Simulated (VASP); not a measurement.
# NbB2 (P6/mmm) in VASP: a series of runs, part 2 of 2

VASP 6.6.1. Earlier steps stand in the parts before.

## 3. Relaxation of shape and atoms at fixed volume, PBEsol (8.28 Å³/atom)

This run uses another cell than the first one, of 8.28 Å³/atom.

The input, INCAR:

```
SYSTEM = NbB2
ALGO = Normal
EDIFF = 1E-7
EDIFFG = -0.01
ENCUT = 600
GGA = PS
IBRION = 2
ISIF = 4
ISMEAR = 0
LASPH = .True.
LCHARG = .False.
LREAL = .False.
LWAVE = .False.
NELM = 100
NSW = 50
PREC = Accurate
SIGMA = 0.1
```

The input, KPOINTS:

```
k-points
0
Gamma
  18 18 14
  0 0 0
```

The input, POSCAR:

```
NbB2
1.0
    3.0048521172      0.0000000000      0.0000000000
   -1.5024260586      2.6022782681      0.0000000000
    0.0000000000      0.0000000000      3.1765960212
Nb B
1 2
Direct
    0.0000000000      0.0000000000      0.0000000000
    0.3333333333      0.6666666667      0.5000000000
    0.6666666667      0.3333333333      0.5000000000
```

Potentials or basis: VASP PAW PBE potentials, release 64 (Nb_sv, B).

Command:

```console
$ cat potpaw_PBE.64/Nb_sv/POTCAR potpaw_PBE.64/B/POTCAR > POTCAR
$ mpirun -np 1 vasp_std > vasp.out
```

Wall time 90 s (1 thread of Intel Xeon Platinum 8488C (Sapphire Rapids), shared host); peak memory 0.25 GiB.

The run converged. Its results:

- Free energy: -27.1666 eV
- Energy gained by relaxing: 0.1 meV/atom
- Ionic steps: 2
- Pressure after relaxing: 34.1 GPa
- Band gap on the k mesh: zero (an odd number of electrons rules out a gap without spin polarisation)

Stress tensor (GPa, compression positive):
```
34.10  0.00  0.00
 0.00 34.10  0.00
 0.00  0.00 33.98
```

The path:
| step | energy change (eV) | largest force (eV/Å) | pressure (GPa) | volume (Å³) |
| --- | --- | --- | --- | --- |
| 1 | 0.0000 | 0.0000 | 34.11 | 24.84 |
| 2 | -0.0002 | 0.0000 | 34.06 | 24.84 |

Final structure:
```cif
data_structure
_symmetry_space_group_name_H-M 'P 1'
_symmetry_Int_Tables_number 1
_cell_length_a 3.0079
_cell_length_b 3.0079
_cell_length_c 3.1701
_cell_angle_alpha 90.000
_cell_angle_beta 90.000
_cell_angle_gamma 120.000
_cell_volume 24.84
loop_
_atom_site_label
_atom_site_type_symbol
_atom_site_fract_x
_atom_site_fract_y
_atom_site_fract_z
_atom_site_occupancy
Nb1 Nb 0.00000 0.00000 0.00000 1
B1 B 0.33333 0.66667 0.50000 1
B2 B 0.66667 0.33333 0.50000 1
```

Levels at points of the mesh, in eV from the Fermi level:
| k point | band 5 | band 6 | band 7 | band 8 | band 9 | band 10 | band 11 | band 12 | band 13 |
| --- | --- | --- | --- | --- | --- | --- | --- | --- | --- |
| (0.00, 0.00, 0.00) | -14.98 | -4.93 | -4.93 | -4.87 | -3.16 | 1.47 | 1.47 | 3.66 | 3.66 |
| (0.50, 0.00, 0.00) | -11.27 | -10.02 | -5.71 | -5.09 | -4.59 | 0.40 | 1.82 | 2.86 | 3.61 |
| (0.00, 0.00, 0.50) | -12.11 | -9.20 | -2.28 | -2.28 | -2.18 | -2.18 | -1.39 | -1.39 | 1.03 |
| (0.50, 0.00, 0.50) | -12.12 | -8.41 | -6.99 | -6.49 | -3.44 | 2.69 | 3.35 | 3.90 | 5.85 |

Caveat: the PAW data sets were made with another functional, which shifts forces and pressure a little.

## 4. Relaxation of shape and atoms at fixed volume, PBEsol (8.55 Å³/atom)

This run uses another cell than the first one, of 8.55 Å³/atom.

The input, INCAR:

```
ALGO = Normal
EDIFF = 1E-7
EDIFFG = -0.01
ENCUT = 600
GGA = PS
IBRION = 2
ISIF = 4
ISMEAR = 0
LASPH = T
LCHARG = F
LREAL = F
LWAVE = F
NELM = 80
NSW = 50
PREC = Accurate
SIGMA = 0.1
```

The input, KPOINTS:

```
k-points
0
Gamma
  18 18 14
```

The input, POSCAR:

```
NbB2
1.0
    3.0351467789      0.0000000000      0.0000000000
   -1.5175733895      2.6285142147      0.0000000000
    0.0000000000      0.0000000000      3.2161423195
Nb B
1 2
Direct
    0.0000000000      0.0000000000      0.0000000000
    0.3333333333      0.6666666667      0.5000000000
    0.6666666667      0.3333333333      0.5000000000
```

Command:

```console
$ cat potpaw_PBE.64/Nb_sv/POTCAR potpaw_PBE.64/B/POTCAR > POTCAR
$ mpirun -np 1 vasp_std > vasp.out
```

Wall time 86 s (1 thread of Intel Xeon Platinum 8488C (Sapphire Rapids), shared host); peak memory 0.25 GiB.

Results (log left out):

* Free energy: -27.3068 eV
* Energy gained by relaxing: 0.1 meV/atom
* Ionic steps: 2
* Pressure after relaxing: 20.9 GPa
* Band gap on the k mesh: zero (an odd number of electrons rules out a gap without spin polarisation)

Stress tensor (GPa, compression positive):
```
20.93  0.00  0.00
 0.00 20.93  0.00
 0.00  0.00 20.75
```

Step by step:
| step | energy change (eV) | largest force (eV/Å) | pressure (GPa) | volume (Å³) |
| --- | --- | --- | --- | --- |
| 1 | 0.0000 | 0.0000 | 20.92 | 25.66 |
| 2 | -0.0002 | 0.0000 | 20.87 | 25.66 |

Final structure:
```
CELL_PARAMETERS angstrom
3.03827 0.00000 0.00000
-1.51913 2.63122 0.00000
0.00000 0.00000 3.20954
ATOMIC_POSITIONS crystal
Nb 0.00000 0.00000 0.00000
B 0.33333 0.66667 0.50000
B 0.66667 0.33333 0.50000
```

Levels at points of the mesh, in eV from the Fermi level:
```
           k point  band 5  band 6  band 7  band 8  band 9  band 10  band 11  band 12  band 13
(0.00, 0.00, 0.00)  -14.78   -4.76   -4.76   -4.69   -3.15     1.39     1.39     3.51     3.51
(0.50, 0.00, 0.00)  -11.05   -9.97   -5.55   -4.91   -4.50     0.37     1.80     2.75     3.45
(0.00, 0.00, 0.50)  -12.07   -9.03   -2.20   -2.20   -2.08    -2.08    -1.33    -1.33     0.93
(0.50, 0.00, 0.50)  -11.88   -8.34   -6.77   -6.29   -3.46     2.52     3.20     3.77     5.60
```

Caveat: the PAW data sets were made with another functional, which shifts forces and pressure a little.

## 5. Relaxation of shape and atoms at fixed volume, PBEsol (8.83 Å³/atom)

This run uses another cell than the first one, of 8.83 Å³/atom.

The input, INCAR:

```
SYSTEM = NbB2
ALGO = Normal
EDIFF = 1E-6
EDIFFG = -0.01
ENCUT = 600
GGA = PS
IBRION = 2
ISIF = 4
ISMEAR = 0
LASPH = .TRUE.
LCHARG = .FALSE.
LREAL = .FALSE.
LWAVE = .FALSE.
NELM = 60
NSW = 50
PREC = Accurate
SIGMA = 0.1
```

The input, KPOINTS:

```
k-points
0
G
  18 18 14
  0 0 0
```

The input, POSCAR:

```
NbB2
1.0
    3.0647705115      0.0000000000      0.0000000000
   -1.5323852558      2.6541691197      0.0000000000
    0.0000000000      0.0000000000      3.2549372115
Nb B
1 2
Direct
    0.0000000000      0.0000000000      0.0000000000
    0.3333333333      0.6666666667      0.5000000000
    0.6666666667      0.3333333333      0.5000000000
```

Command:

```console
$ cat potpaw_PBE.64/Nb_sv/POTCAR potpaw_PBE.64/B/POTCAR > POTCAR
$ mpirun -np 1 vasp_std > vasp.out
```

Run time: 62 s. Hardware: 1 thread of Intel Xeon Platinum 8488C (Sapphire Rapids), shared host; peak memory 0.25 GiB.

The run converged. Its results:

| Quantity | Value |
| --- | --- |
| Free energy | -27.3844 eV |
| Energy gained by relaxing | 0.1 meV/atom |
| Ionic steps | 2 |
| Pressure after relaxing | 9.5 GPa |
| Band gap on the k mesh | zero (an odd number of electrons rules out a gap without spin polarisation) |

Stress tensor (GPa, compression positive):
```
9.62 0.00 0.00
0.00 9.62 0.00
0.00 0.00 9.41
```

The path:
```csv
step,energy change (eV),largest force (eV/Å),pressure (GPa),volume (Å³)
1,0.0000,0.0000,9.61,26.48
2,-0.0002,0.0000,9.55,26.48
```

Final structure:
```
Nb B
1.0
     3.06768    0.00000    0.00000
    -1.53384    2.65669    0.00000
     0.00000    0.00000    3.24876
Nb B
1 2
Cartesian
  3.0677 0.0000 0.0000
  0.0000 1.7711 1.6244
  1.5338 0.8856 1.6244
```

Levels at points of the mesh, in eV from the Fermi level:
```
           k point  band 5  band 6  band 7  band 8  band 9  band 10  band 11  band 12  band 13
(0.00, 0.00, 0.00)  -14.58   -4.60   -4.60   -4.53   -3.14     1.32     1.32     3.36     3.36
(0.50, 0.00, 0.00)  -10.84   -9.91   -5.39   -4.73   -4.40     0.34     1.77     2.64     3.31
(0.00, 0.00, 0.50)  -12.02   -8.87   -2.11   -2.11   -1.98    -1.98    -1.28    -1.28     0.84
(0.50, 0.00, 0.50)  -11.65   -8.27   -6.57   -6.10   -3.46     2.37     3.07     3.65     5.37
```

Caveat: the PAW data sets were made with another functional, which shifts forces and pressure a little.

## 6. Relaxation of cell and atoms, PBEsol

This run uses another cell than the first one, of 9.13 Å³/atom.

The input, INCAR:

```
SYSTEM = NbB2
ALGO     = Normal         ! electronic algorithm
EDIFF    = 1E-6           ! SCF threshold, eV
EDIFFG   = -0.005         ! ionic threshold
ENCUT    = 600            ! plane-wave cutoff, eV
GGA      = PS             ! functional
IBRION   = 2              ! ionic algorithm
ISIF     = 3              ! what is computed and relaxed
ISMEAR   = 0              ! smearing method
LASPH    = .True.         ! aspherical terms in the spheres
LCHARG   = .False.        ! write CHGCAR
LREAL    = .False.        ! projectors in reciprocal space
LWAVE    = .False.        ! write WAVECAR
NELM     = 80             ! most SCF steps
NSW      = 100            ! ionic steps
PREC     = Accurate       ! precision mode
SIGMA    = 0.1            ! smearing width, eV
```

The input, KPOINTS:

```
k-points
0
Gamma
  18 18 14
  0 0 0
```

The input, POSCAR:

```
NbB2
1.0
    3.1100004305      0.0000000000      0.0000000000
   -1.5550002153      2.6933393786      0.0000000000
    0.0000000000      0.0000000000      3.2700000000
Nb B
1 2
Direct
    0.0000000000      0.0000000000      0.0000000000
    0.3333333333      0.6666666667      0.5000000000
    0.6666666667      0.3333333333      0.5000000000
```

Potentials or basis: VASP PAW PBE potentials, release 64 (Nb_sv, B).

Command:

```console
$ cat potpaw_PBE.64/Nb_sv/POTCAR potpaw_PBE.64/B/POTCAR > POTCAR
$ mpirun -np 1 vasp_std > vasp.out
```

Wall time 9.8 min (1 thread of Intel Xeon 8259CL, shared host); peak memory 0.28 GiB.

The run converged. Its results:

* Free energy: -27.4084 eV
* Relaxed volume: 9.09 Å³/atom
* Relaxed cell: a = 3.096 Å, b = 3.096 Å, c = 3.285 Å, α = 90.00°, β = 90.00°, γ = 120.00°
* Space group after relaxing (to 0.1 Å): P6/mmm (No. 191)
* Energy gained by relaxing: 0.6 meV/atom
* Ionic steps: 5
* Pressure after relaxing: 0.0 GPa
* Band gap on the k mesh: zero (an odd number of electrons rules out a gap without spin polarisation)

Step by step:
```csv
step,energy change (eV),largest force (eV/Å),pressure (GPa),volume (Å³)
1,0.0000,0.0000,-1.38,27.39
2,-0.0005,0.0000,2.21,27.08
3,-0.0014,0.0000,0.61,27.22
4,-0.0019,0.0000,-0.07,27.28
5,-0.0019,0.0000,0.00,27.28
```

Final structure:
```
Nb B
1.0
     3.09642    0.00000    0.00000
    -1.54821    2.68158    0.00000
     0.00000    0.00000    3.28492
Nb B
1 2
Direct
  0.00000 0.00000 0.00000
  0.33333 0.66667 0.50000
  0.66667 0.33333 0.50000
```

Levels at points of the mesh, in eV from the Fermi level:
```
           k point  band 7  band 8  band 9  band 10  band 11  band 12
(0.00, 0.00, 0.00)   -4.45   -4.38   -3.12     1.25     1.25     3.23
(0.50, 0.00, 0.00)   -5.25   -4.57   -4.31     0.32     1.75     2.54
(0.00, 0.00, 0.50)   -2.04   -2.04   -1.90    -1.90    -1.23    -1.23
(0.50, 0.00, 0.50)   -6.39   -5.92   -3.46     2.24     2.94     3.54
```

Caveat: the PAW data sets were made with another functional, which shifts forces and pressure a little.

## 7. Overview

| task | cell | gap on the mesh (eV) | pressure (GPa) |
| --- | --- | --- | --- |
| relaxation of shape and atoms at fixed volume | relaxed from a = 2.974, b = 2.974, c = 3.137 Å, angles 90.0, 90.0, 120.0°, 3 atoms | none | 49.4 |
| relaxation of shape and atoms at fixed volume | relaxed from a = 3.005, b = 3.005, c = 3.177 Å, angles 90.0, 90.0, 120.0°, 3 atoms | none | 34.1 |
| relaxation of shape and atoms at fixed volume | relaxed from a = 3.035, b = 3.035, c = 3.216 Å, angles 90.0, 90.0, 120.0°, 3 atoms | none | 20.9 |
| relaxation of shape and atoms at fixed volume | relaxed from a = 3.065, b = 3.065, c = 3.255 Å, angles 90.0, 90.0, 120.0°, 3 atoms | none | 9.5 |
| relaxation of cell and atoms | relaxed from a = 3.110, b = 3.110, c = 3.270 Å, angles 90.0, 90.0, 120.0°, 3 atoms | none | 0.0 |

Alike in all rows: level PBEsol; potentials or basis VASP PAW PBE potentials, release 64 (Nb_sv, B); no spin polarisation; k mesh 18 × 18 × 14; cutoff (eV) 600; smearing gaussian 0.1 eV.

Caveats: the PAW data sets were made with another functional, which shifts forces and pressure a little.

Total energies depend on the potentials used, so only differences within one code and one set of settings carry meaning.
